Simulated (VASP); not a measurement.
IrRh3:

```xyz
4
Lattice="-1.9068 1.9068 3.8195 1.9068 -1.9068 3.8195 1.9068 1.9068 -3.8195" Properties=species:S:1:pos:R:3 pbc="T T T"
Ir    0.0000    0.0000    0.0000
Rh    0.0000    1.9068    1.9097
Rh    1.9068    0.0000    1.9097
Rh    0.0000    0.0000    3.8195
```

The cell comes from a database or a generator and needn't be the stable form of this composition.

| Item | Value |
| --- | --- |
| Program | VASP 6.6.1 |
| Task | relaxation of cell and atoms |
| Functional | PBE |
| Potentials or basis | VASP PAW PBE potentials, release 64 (Ir, Rh_pv) |
| Cutoff | 600 eV |
| k mesh | 6 × 6 × 6 |
| Occupations | gaussian, width 0.1 eV |
| Spin | no spin polarisation |

At the start: pressure 5.2 GPa; volume 13.89 Å³/atom.

How do energy, volume and symmetry change on relaxing?

Over 3 steps the energy falls by 3.9 meV/atom and the volume is 14.14 Å³/atom (+1.8 %); space group I4/mmm (No. 139, to 0.05 Å).

Step by step:
| step | energy change (eV) | largest force (eV/Å) | pressure (GPa) | volume (Å³) |
| --- | --- | --- | --- | --- |
| 1 | 0.0000 | 0.0000 | 5.20 | 55.55 |
| 2 | 0.0882 | 0.0000 | -11.68 | 59.25 |
| 3 | -0.0158 | 0.0000 | -0.08 | 56.55 |

Final structure:
```cif
data_structure
_symmetry_space_group_name_H-M 'P 1'
_symmetry_Int_Tables_number 1
_cell_length_a 4.7028
_cell_length_b 4.7028
_cell_length_c 4.7028
_cell_angle_alpha 131.848
_cell_angle_beta 131.848
_cell_angle_gamma 70.470
_cell_volume 56.55
loop_
_atom_site_label
_atom_site_type_symbol
_atom_site_fract_x
_atom_site_fract_y
_atom_site_fract_z
_atom_site_occupancy
Ir1 Ir 0.00000 0.00000 0.00000 1
Rh1 Rh 0.75000 0.25000 0.50000 1
Rh2 Rh 0.25000 0.75000 0.50000 1
Rh3 Rh 0.50000 0.50000 0.00000 1
```

Caveat: the k mesh is coarse (spacing up to 0.39 Å⁻¹), so the values aren't converged.

Run time: the PBE cell relaxation behind this (4 atoms in its input) took 2.5 min of wall time on one MPI rank of Intel Xeon 6975P-C (Granite Rapids). The command was `mpirun -np 1 vasp_std > vasp.out`. The host was shared with other jobs, which can slow a run.
